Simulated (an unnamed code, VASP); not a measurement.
## B27P26 (V_P) in two plane-wave programs

Aim: how closely do two programs agree when they are given the same cell, functional and k mesh? Of the first pair: The structure shown is the start of the unnamed-code relaxation below; VASP solves that cell, so the two are compared at the walk's first step.

Calculated with the unnamed code; plane waves, with VASP 6.6.1 beside it; r2SCAN.

### 1. Starting point

The cell holds 53 atoms: 27 B and 26 P. Its edges and angles: a = 9.912 Å, b = 9.912 Å, c = 9.912 Å, α = 60.0°, β = 60.0°, γ = 60.0°. It derives from BP (BP (F-43m)). Nearest the centre at fractional (0.250, 0.583, 0.583): B15 at 2.00 Å, B9 at 2.01 Å, B17 at 2.02 Å, B18 at 2.06 Å, P49 at 3.26 Å, P29 at 3.27 Å, P50 at 3.28 Å, P33 at 3.28 Å. The cell carries charge +3.

### 2. The unnamed code: relaxation, r2SCAN

The unnamed code runs on its PAW soft_1 files.

The two programs are compared at the cell with which this relaxation starts, whose forces are those of its first step.

input.yaml

```yaml
crystal:
  lattice:
    - [0.0, 7.00869291, 7.00869291]
    - [7.00869291, 0.0, 7.00869291]
    - [7.00869291, 7.00869291, 0.0]
  atoms:
    - { symbol: B, position: [0.0, 0.0, 0.0] }
    - { symbol: P, position: [0.25, 0.25, 0.25] }
    - { symbol: B, position: [0.0, 0.0, 0.33333333] }
    - { symbol: P, position: [0.25, 0.25, 0.58333333] }
    - { symbol: B, position: [0.0, 0.0, 0.66666667] }
    - { symbol: P, position: [0.25, 0.25, 0.91666667] }
    - { symbol: B, position: [0.0, 0.33333333, 0.0] }
    - { symbol: P, position: [0.25, 0.58333333, 0.25] }
    - { symbol: B, position: [0.0, 0.33333333, 0.33333333] }
    - { symbol: B, position: [0.0, 0.33333333, 0.66666667] }
    - { symbol: P, position: [0.25, 0.58333333, 0.91666667] }
    - { symbol: B, position: [0.0, 0.66666667, 0.0] }
    - { symbol: P, position: [0.25, 0.91666667, 0.25] }
    - { symbol: B, position: [0.0, 0.66666667, 0.33333333] }
    - { symbol: P, position: [0.25, 0.91666667, 0.58333333] }
    - { symbol: B, position: [0.0, 0.66666667, 0.66666667] }
    - { symbol: P, position: [0.25, 0.91666667, 0.91666667] }
    - { symbol: B, position: [0.33333333, 0.0, 0.0] }
    - { symbol: P, position: [0.58333333, 0.25, 0.25] }
    - { symbol: B, position: [0.33333333, 0.0, 0.33333333] }
    - { symbol: P, position: [0.58333333, 0.25, 0.58333333] }
    - { symbol: B, position: [0.33333333, 0.0, 0.66666667] }
    - { symbol: P, position: [0.58333333, 0.25, 0.91666667] }
    - { symbol: B, position: [0.33333333, 0.33333333, 0.0] }
    - { symbol: P, position: [0.58333333, 0.58333333, 0.25] }
    - { symbol: B, position: [0.33333333, 0.33333333, 0.33333333] }
    - { symbol: P, position: [0.58333333, 0.58333333, 0.58333333] }
    - { symbol: B, position: [0.33333333, 0.33333333, 0.66666667] }
    - { symbol: P, position: [0.58333333, 0.58333333, 0.91666667] }
    - { symbol: B, position: [0.33333333, 0.66666667, 0.0] }
    - { symbol: P, position: [0.58333333, 0.91666667, 0.25] }
    - { symbol: B, position: [0.33333333, 0.66666667, 0.33333333] }
    - { symbol: P, position: [0.58333333, 0.91666667, 0.58333333] }
    - { symbol: B, position: [0.33333333, 0.66666667, 0.66666667] }
    - { symbol: P, position: [0.58333333, 0.91666667, 0.91666667] }
    - { symbol: B, position: [0.66666667, 0.0, 0.0] }
    - { symbol: P, position: [0.91666667, 0.25, 0.25] }
    - { symbol: B, position: [0.66666667, 0.0, 0.33333333] }
    - { symbol: P, position: [0.91666667, 0.25, 0.58333333] }
    - { symbol: B, position: [0.66666667, 0.0, 0.66666667] }
    - { symbol: P, position: [0.91666667, 0.25, 0.91666667] }
    - { symbol: B, position: [0.66666667, 0.33333333, 0.0] }
    - { symbol: P, position: [0.91666667, 0.58333333, 0.25] }
    - { symbol: B, position: [0.66666667, 0.33333333, 0.33333333] }
    - { symbol: P, position: [0.91666667, 0.58333333, 0.58333333] }
    - { symbol: B, position: [0.66666667, 0.33333333, 0.66666667] }
    - { symbol: P, position: [0.91666667, 0.58333333, 0.91666667] }
    - { symbol: B, position: [0.66666667, 0.66666667, 0.0] }
    - { symbol: P, position: [0.91666667, 0.91666667, 0.25] }
    - { symbol: B, position: [0.66666667, 0.66666667, 0.33333333] }
    - { symbol: P, position: [0.91666667, 0.91666667, 0.58333333] }
    - { symbol: B, position: [0.66666667, 0.66666667, 0.66666667] }
    - { symbol: P, position: [0.91666667, 0.91666667, 0.91666667] }
  host:
    repeats: [3, 3, 3]
    atoms:
      - { symbol: B, position: [0.0, 0.0, 0.0] }
      - { symbol: P, position: [0.75, 0.75, 0.75] }
total_charge: 3
basis:
  ecutwfc: 500
  xc_grid: 2
hamiltonian:
  xc: r2scan
  pseudopotentials: { kind: paw, paw: { folder: soft_1 } }
kpoints:
  mp_grid: { grid: [2, 2, 2], shift: [0.5, 0.5, 0.5] }
magnetization:
  spin_polarized: true
  initial_magnetization: 2
  spin_locking: { lock_magnetization: hard }
scf:
  occupations: { method: fixed }
  max_iter: 80
output:
  forces: true
  charged_corrections:
    epsilon: 9.31
    static_epsilon: 9.42
    defect_position: [0.25, 0.583333, 0.583333]
relax:
  f_tol: 0.02
  max_steps: 80
  random_displacement: { amplitude: 0.05, seed: 9833 }
checkpoint:
  write: "../qp3_M2.relax.run"
  compress: false
  write_wavefunctions: true
  write_every: 100000
```

The run is started by

```sh
dft run input.yaml --threads 4 --pin off --max-ram 7536MiB --backend cpu --events-out ev --progress --plain --runs-dir out
```

Numbers of over 12 decimals in the logs are rounded to 6 here.

Log:

```text
Warning: This run holds its total moment fixed (magnetization.spin_locking.lock_magnetization: hard) and mixes its density by anderson or broyden (scf.mixing.algorithm, typed or taken by auto). Slabs with a fixed moment have converged under broyden above another state at the same moment, at the default mixing steps and at smaller ones, and under scf.lower_state_search: standard, light or off a state that such a mixer [...]
Engine: dft, aarch64-unknown-linux-gnu
Pseudopotentials: kind: paw
Pseudopotential: B, paw, valence charge 3, recommended cutoff 500 eV (meta_gga), soft_1/B.paw
Pseudopotential: P, paw, valence charge 5, recommended cutoff 500 eV (meta_gga), soft_1/P.paw
Functional definition: r2SCAN
  parameter k0 = 0.174
  parameter k1 = 0.065
  parameter a1 = 4.9479
  exchange = r2scan_x(k0 = k0, k1 = k1, a1 = a1)
  correlation = r2scan_c
Crystal: 53 atoms, lattice volume = 688.559 Å³
Basis set: ecut = 500 eV, 17477 PW (Γ), exchange–correlation on 150×150×150 points (8 copies of the dense FFT grid, shifted against one another)
Bands: 158, of which v1, the nominal top of the filled ones, is band 104 counted from 1 (103 counted from 0)
Symmetry: 1 space group operations
k-points: 4 of 8 (time reversal used)
Non-local potential: B, projectors of the file, l = 0: 2, l = 1: 2, l = 2: 1
Non-local potential: P, projectors of the file, l = 0: 2, l = 1: 2, l = 2: 1
PAW form: soft (Blöchl's): semilocal exchange-correlation on the pseudo side does not see the compensation charge
PAW frozen core: B, regenerated for the run's functional (the file was generated under x = pbe(κ = 0.804, μ = 0.219515), c = pbe(β = 0.066725))
PAW frozen core: P, regenerated for the run's functional (the file was generated under x = pbe(κ = 0.804, μ = 0.219515), c = pbe(β = 0.066725))
PAW one-centre angular grid: B, 302 points (default); XC on 223 of its mesh's 2233 points in the sphere
PAW one-centre angular grid: P, 302 points (default); XC on 160 Gauss nodes
Initial density: superposition of atomic densities (chi_scale 0.1, normalization cell)
Starting moments: Σ|m| = 2 μB on 53 of 53 sites
Initial wavefunctions: pseudopotential atomic-orbital guess
Functional: x = r2scan, c = r2scan; τ floored in thin density (d = 2e-4 eV/Å³)
SCF iter   1: F=—  HF=-24011.410416 eV  |F-HF|=—  |Δ(HF+E_count)|=         —  Δρ=3.64e-2 (↑3.64e-2 ↓3.60e-2)  dr2=4.07e1  dr2_τ=9.56e-1  dr2_m=2.11e-2  M=2.000 μB ∫|m|=2.001 μB  β_m=1.20  ethr=3.10e-3  ⟨swp⟩=5.0  Hψ=4633  notcnv=0  defer=394
preconditioner: auto → Resta (q_TF=auto, 2.235 Å⁻¹)  ε∞=4.5  [insulator: Δε(μ)=0.174 eV  Ē_g=10.935 eV  n_scr=136 (ndim 8)  ℏωp=20.4 eV  f_vac=0.000  ε∞_Penn≈4.5]
spin=Collinear: Resta preconditioning applied to the charge; magnetization (m = ρ↑ − ρ↓) channel mixes plain (no charge-response kernel on spin).
SCF iter   2: F=—  HF=-24006.054258 eV  |F-HF|=—  |Δ(HF+E_count)|=    5.36e0  Δρ=2.54e-2 (↑2.54e-2 ↓2.52e-2)  dr2=1.83e1  dr2_τ=3.54e-2  dr2_m=5.19e-4  M=2.000 μB ∫|m|=2.055 μB  β_m=1.20  ethr=3.10e-3  ⟨swp⟩=2.6  Hψ=1954  notcnv=0  defer=413  κ⁻¹=1.0e0(r=1)
SCF iter   3: F=—  HF=-24003.874063 eV  |F-HF|=—  |Δ(HF+E_count)|=    2.18e0  Δρ=9.18e-3 (↑9.18e-3 ↓9.10e-3)  dr2=2.24e0  dr2_τ=6.91e-3  dr2_m=3.75e-3  M=2.000 μB ∫|m|=2.090 μB  β_m=1.20  ethr=3.10e-3  ⟨swp⟩=2.6  Hψ=1775  notcnv=0  defer=413  κ⁻¹=5.3e-2(r=2)
SCF iter   4: F=—  HF=-24003.858670 eV  |F-HF|=—  |Δ(HF+E_count)|=   1.54e-2  Δρ=5.06e-3 (↑5.04e-3 ↓5.06e-3)  dr2=8.83e-1  dr2_τ=1.98e-3  dr2_m=8.75e-4  M=2.000 μB ∫|m|=2.062 μB  β_m=1.20  ethr=1.08e-3  ⟨swp⟩=2.0  Hψ=1065  notcnv=0  defer=412  κ⁻¹=1.0e-2(r=3)
SCF iter   5: F=—  HF=-24003.827699 eV  |F-HF|=—  |Δ(HF+E_count)|=   3.10e-2  Δρ=1.52e-3 (↑1.38e-3 ↓1.52e-3)  dr2=8.79e-2  dr2_τ=5.74e-4  dr2_m=3.13e-3  M=2.000 μB ∫|m|=2.055 μB  β_m=1.20  ethr=4.25e-4  ⟨swp⟩=3.0  Hψ=1717  notcnv=0  defer=415  κ⁻¹=1.2e-3(r=4)
SCF iter   6: F=—  HF=-24003.840330 eV  |F-HF|=—  |Δ(HF+E_count)|=   1.26e-2  Δρ=9.97e-4 (↑9.80e-4 ↓9.97e-4)  dr2=3.34e-2  dr2_τ=1.32e-4  dr2_m=2.44e-4  M=2.000 μB ∫|m|=2.048 μB  β_m=1.20  ethr=4.23e-5  ⟨swp⟩=2.5  Hψ=1667  notcnv=0  defer=416  κ⁻¹=3.8e-4(r=5)
SCF iter   7: F=—  HF=-24003.845465 eV  |F-HF|=—  |Δ(HF+E_count)|=   5.14e-3  Δρ=4.15e-4 (↑3.83e-4 ↓4.15e-4)  dr2=2.52e-3  dr2_τ=5.69e-5  dr2_m=4.08e-5  M=2.000 μB ∫|m|=2.045 μB  β_m=1.20  ethr=1.61e-5  ⟨swp⟩=3.2  Hψ=1620  notcnv=0  defer=416  κ⁻¹=5.0e-5(r=6)
[...]
k-point 2 ↑: bands = [... 100 lower, 6.2938, 6.4707, 6.6948, 6.9901, 7.4927, 8.3202, 9.0179, 9.1601, ... 50 higher]
  k-point 3 ↓: bands = [... 100 lower, 6.3446, 6.5582, 6.7447, 7.0962, 8.1723, 8.9289, 9.6644, 9.7628, ... 50 higher]
--- Relaxed structure (6 steps of the walk, 6 accepted, 0 SCFs on fresh bases) ---
  F+E_penalty+E_count = -24006.67398923 eV   max|allowed force component| = 1.915e-2 eV/Å
  atoms:
    - { symbol: B, position: [0.000753246, -0.00104124, 0.000156417] }
    - { symbol: P, position: [0.250914, 0.249031, 0.251275] }
    - { symbol: B, position: [1.1467056929917734e-5, -0.00149428, 0.332937] }
    - { symbol: P, position: [0.249778, 0.249182, 0.583415] }
    - { symbol: B, position: [0.000368323, -0.00137447, 0.668772] }
    - { symbol: P, position: [0.249888, 0.249017, 0.920174] }
    - { symbol: B, position: [-9.311605075262852e-5, 0.331361, 0.000208203] }
    - { symbol: P, position: [0.249738, 0.581313, 0.251302] }
    - { symbol: B, position: [0.000932622, 0.332296, 0.333534] }
    - { symbol: B, position: [0.000177807, 0.331511, 0.668854] }
    - { symbol: P, position: [0.249864, 0.581264, 0.919659] }
    - { symbol: B, position: [0.000359795, 0.667308, 0.000131165] }
    - { symbol: P, position: [0.249946, 0.918290, 0.250870] }
    - { symbol: B, position: [0.000203231, 0.667335, 0.333040] }
    - { symbol: P, position: [0.249949, 0.917590, 0.583353] }
    - { symbol: B, position: [-0.046481, 0.681418, 0.683507] }
    - { symbol: P, position: [0.250310, 0.915840, 0.917941] }
    - { symbol: B, position: [0.335425, -0.00248656, -0.000839076] }
    - { symbol: P, position: [0.584768, 0.248741, 0.250758] }
    - { symbol: B, position: [0.336118, -0.00127591, 0.333007] }
    - { symbol: P, position: [0.586673, 0.249139, 0.583333] }
    - { symbol: B, position: [0.335488, -0.00235287, 0.668504] }
    - { symbol: P, position: [0.584581, 0.248753, 0.918488] }
    - { symbol: B, position: [0.335950, 0.331610, 0.000236002] }
    - { symbol: P, position: [0.586728, 0.581518, 0.250865] }
    - { symbol: B, position: [0.335914, 0.331554, 0.333084] }
    - { symbol: P, position: [0.585937, 0.581464, 0.583580] }
    - { symbol: B, position: [0.349907, 0.285003, 0.683494] }
    - { symbol: P, position: [0.584283, 0.581856, 0.917894] }
    - { symbol: B, position: [0.335512, 0.666886, -0.000740188] }
    - { symbol: P, position: [0.584784, 0.916282, 0.250710] }
    - { symbol: B, position: [0.349898, 0.681620, 0.286835] }
    - { symbol: P, position: [0.584325, 0.915999, 0.583796] }
    - { symbol: B, position: [0.349186, 0.680761, 0.682498] }
    - { symbol: P, position: [0.584581, 0.915947, 0.917872] }
    - { symbol: B, position: [0.667730, -0.000964573, 0.000149206] }
    - { symbol: P, position: [0.917706, 0.249167, 0.251300] }
    - { symbol: B, position: [0.667620, -0.000958982, 0.333248] }
    - { symbol: P, position: [0.917560, 0.248992, 0.584847] }
    - { symbol: B, position: [0.666161, -0.0023698, 0.668309] }
    - { symbol: P, position: [0.916966, 0.248634, 0.918719] }
    - { symbol: B, position: [0.667578, 0.332075, 0.000309611] }
    - { symbol: P, position: [0.917475, 0.582654, 0.251219] }
    - { symbol: B, position: [0.667144, 0.331446, 0.332915] }
    - { symbol: P, position: [0.917652, 0.581411, 0.583442] }
    - { symbol: B, position: [0.667444, 0.331619, 0.668732] }
    - { symbol: P, position: [0.917547, 0.581402, 0.920136] }
    - { symbol: B, position: [0.666109, 0.666760, -0.000788595] }
    - { symbol: P, position: [0.917025, 0.916469, 0.250683] }
    - { symbol: B, position: [0.667389, 0.667311, 0.333097] }
    - { symbol: P, position: [0.917605, 0.918218, 0.583302] }
    - { symbol: B, position: [0.666300, 0.666994, 0.668421] }
    - { symbol: P, position: [0.917075, 0.916211, 0.918524] }
```

Elapsed: 6.9 min, on 4 threads of Arm Neoverse V1, shared host; peak memory 3.7 GiB.

In the SCF lines HF is the Harris–Foulkes energy and dr2 the Hartree energy of the density residual, in eV; the loop may stop once dr2 is under the threshold and the program's other checks hold. Hψ counts applications of the Hamiltonian.

### 3. VASP: single point, r2SCAN, start cell, pair 1

The same cell, functional and mesh now go to VASP, with its own data sets.

Lines of VASP's logs that name or quote its potential files are left out.

INCAR

```
SYSTEM = B27P26
PREC = Accurate
ENCUT = 460
EDIFF = 1E-06
NELM = 200
ISMEAR = 0
SIGMA = 0.01
LREAL = Auto
ALGO = Normal
METAGGA = R2SCAN
LASPH = .TRUE.
NELECT = 208
NBANDS = 144
ISPIN = 2
MAGMOM = 0.02 0.01 0.02 0.02 0.02 0.02 0.02 0.02 0.09 0.01 0.02 0.01 0.02 0.02 0.09 0.01 0.09 0.11 0.02 0.01 0.01 0.01 0.01 0.02 0.01 0.02 0.02 0.01 0 0 0 0 0 0 0.01 0.01 0 0.01 0 0 0.01 0.01 0.01 0.01 0.01 0.01 0.01 0.01 0 0 0.01 0 0.01
LORBIT = 11
LWAVE = .FALSE.
LCHARG = .FALSE.
ISIF = 2
ISYM = 0
NUPDOWN = 2
GGA_COMPAT = .FALSE.
LMIXTAU = .TRUE.
KPAR = 4
```

POSCAR

```
B27P26
1.0
    0.0000000000      7.0086929125      7.0086929125
    7.0086929125      0.0000000000      7.0086929125
    7.0086929125      7.0086929125      0.0000000000
B P
27 26
Direct
    0.0019708382      0.9949067536      0.0044066705
    0.0042788292      0.9963657988      0.3361070359
    0.9948342008      0.9985280422      0.6699072935
    0.0059752939      0.3299727965      0.9991813024
    0.0029329292      0.3369671106      0.3281099670
    0.9978618695      0.3391052411      0.6630602251
    0.0040825729      0.6610644178      0.0016781303
    0.0003947954      0.6688556709      0.3366570671
    0.0015992283      0.6681784405      0.6605717439
    0.3330369199      0.9987895746      0.0056628961
    0.3352889803      0.9952854975      0.3379559541
    0.3384489133      0.0003380802      0.6661465352
    0.3340084277      0.3286295360      0.0051921950
    0.3337052328      0.3388963577      0.3314137927
    0.3314903405      0.3356744302      0.6618409535
    0.3351622092      0.6676000873      0.9939894642
    0.3372325667      0.6608523954      0.3341321312
    0.3373327994      0.6638045151      0.6697077556
    0.6618221197      0.0033534070      0.9980007684
    0.6689705283      0.9964866488      0.3379698654
    0.6721037801      0.9988427229      0.6668541565
    0.6683933165      0.3291708638      0.9975017453
    0.6654100213      0.3356336951      0.3374739812
    0.6655434984      0.3366101254      0.6613134657
    0.6621944431      0.6657966840      0.0054876851
    0.6688376932      0.6710483765      0.3317170589
    0.6663558467      0.6653315473      0.6723712337
    0.2560979661      0.2483871132      0.2470332231
    0.2543445008      0.2523524032      0.5814097651
    0.2439955668      0.2512392856      0.9200370284
    0.2501873776      0.5777862649      0.2509878121
    0.2440165408      0.5840512705      0.9198969167
    0.2453406108      0.9175147321      0.2551615576
    0.2451218111      0.9178747850      0.5882427082
    0.2560851249      0.9140484652      0.9156403455
    0.5813773054      0.2451715350      0.2540001427
    0.5812824233      0.2452408775      0.5860866001
    0.5893499047      0.2467161169      0.9150032082
    0.5845782589      0.5810807451      0.2458260793
    0.5874421310      0.5823925447      0.5780004276
    0.5864676982      0.5855455577      0.9173011402
    0.5780737651      0.9160461987      0.2546071746
    0.5868886041      0.9110952755      0.5859507688
    0.5781167117      0.9202275775      0.9196888179
    0.9118466282      0.2523453406      0.2543275932
    0.9223576465      0.2499054420      0.5817260866
    0.9177699152      0.2454151611      0.9150462975
    0.9192252508      0.5771851543      0.2520246674
    0.9226670480      0.5804347616      0.5826982365
    0.9216064366      0.5842927563      0.9157384380
    0.9218655434      0.9139328231      0.2513513607
    0.9131960238      0.9179973471      0.5885738684
    0.9181956722      0.9105648628      0.9182938360
```

KPOINTS

```
Points of the shifted mesh
8
Reciprocal
 0.2500000000  0.2500000000  0.2500000000 1
 0.2500000000  0.2500000000  0.7500000000 1
 0.2500000000  0.7500000000  0.2500000000 1
 0.2500000000  0.7500000000  0.7500000000 1
 0.7500000000  0.2500000000  0.2500000000 1
 0.7500000000  0.2500000000  0.7500000000 1
 0.7500000000  0.7500000000  0.2500000000 1
 0.7500000000  0.7500000000  0.7500000000 1
```

The projector-augmented-wave data sets are B and P (PBE family, release 64).

The run is started by

```sh
mpirun -np 8 vasp_std
```

Log:

```text
[banner, memory and clock lines left out]
running    8 mpi-ranks, on    1 nodes
[...]
|                                                                             |
|           W    W    AA    RRRRR   N    N  II  N    N   GGGG   !!!           |
|           W    W   A  A   R    R  NN   N  II  NN   N  G    G  !!!           |
|           W    W  A    A  R    R  N N  N  II  N N  N  G       !!!           |
|           W WW W  AAAAAA  RRRRR   N  N N  II  N  N N  G  GGG   !            |
|           WW  WW  A    A  R   R   N   NN  II  N   NN  G    G                |
|           W    W  A    A  R    R  N    N  II  N    N   GGGG   !!!           |
|                                                                             |
|     For optimal performance we recommend to set                             |
|       NCORE = 2 up to number-of-cores-per-socket                            |
|     NCORE specifies how many cores store one orbital (NPAR=cpu/NCORE).      |
|     This setting can greatly improve the performance of VASP for DFT.       |
[...]
DAV:   5    -0.509526395106E+03   -0.41148E-01   -0.41052E-01  5728   0.131E+00BRMIX: very serious problems
 the old and the new charge density differ
 old charge density:   211.00000 new  208.00000
BRMIX: very serious problems
 the old and the new charge density differ
 old charge density:   211.00000 new  208.00000
BRMIX: very serious problems
 the old and the new charge density differ
 old charge density:   211.00000 new  208.00000
BRMIX: very serious problems
 the old and the new charge density differ
 old charge density:   211.00000 new  208.00000
    0.355E+01
DAV:   6    -0.486476985821E+03    0.23049E+02   -0.19031E+01  5344   0.945E+00    0.214E+01
DAV:   7    -0.459938150429E+03    0.26539E+02   -0.61952E+00  5560   0.588E+00    0.494E+00
DAV:   8    -0.464425461376E+03   -0.44873E+01   -0.79309E+00  4984   0.691E+00    0.226E+00
DAV:   9    -0.465792519156E+03   -0.13671E+01   -0.10663E+00  5248   0.305E+00    0.128E+00
[...]
DAV:  18    -0.465802385426E+03   -0.36346E-05   -0.16059E-06  3944   0.358E-03    0.293E-03
DAV:  19    -0.465802387420E+03   -0.19946E-05   -0.83261E-07  3264   0.282E-03    0.129E-03
DAV:  20    -0.465802387962E+03   -0.54141E-06   -0.30766E-07  3024   0.152E-03
   1 F= -.46580239E+03 E0= -.46580239E+03  d E =-.626010E-27  mag=     2.0000
```

Parts of OUTCAR (step 3):

```text
  FREE ENERGIE OF THE ION-ELECTRON SYSTEM (eV)
  ---------------------------------------------------
  free  energy   TOTEN  =      -465.8023879617 eV

  energy  without entropy=     -465.8023879617  energy(sigma->0) =     -465.80238796

 magnetization (x)
# of ion       s       p       d       tot
------------------------------------------
    1        0.002   0.022   0.000   0.024
    2        0.003   0.029   0.000   0.031
    3        0.002   0.020   0.000   0.021
    4        0.003   0.033   0.000   0.036
    5        0.003   0.039   0.000   0.042
    6        0.002   0.026   0.000   0.028
    7        0.002   0.024   0.000   0.026
    8        0.003   0.025   0.000   0.027
    9        0.006   0.027   0.000   0.033
   10        0.000   0.014   0.000   0.014
   11        0.002   0.022   0.000   0.024
   12        0.000   0.009   0.000   0.009
   13        0.003   0.031   0.000   0.034
[...]
--------------------------------------------------
tot          0.080   1.152   0.000   1.232

[... 1 further part left out ...]
```

The run ends at a pressure of -20.67 GPa, with forces up to 2.0 eV/Å.

[end of part 1 of 2]

[Lines on the potential files, build, host, timing and source positions are cut from VASP's logs without a mark.]

[Logs are printed without paths, hosts, clocks, repeated set-up lines and the standing remarks that a program may print on its own settings, such as how far it seeks lower states.]

[Hosts, paths, dates, database ids (printed as entryN), source tags and the programs' standing remarks are cut or masked in the printed files.]

[VASP runs that did not converge can be left out without a line of their own.]
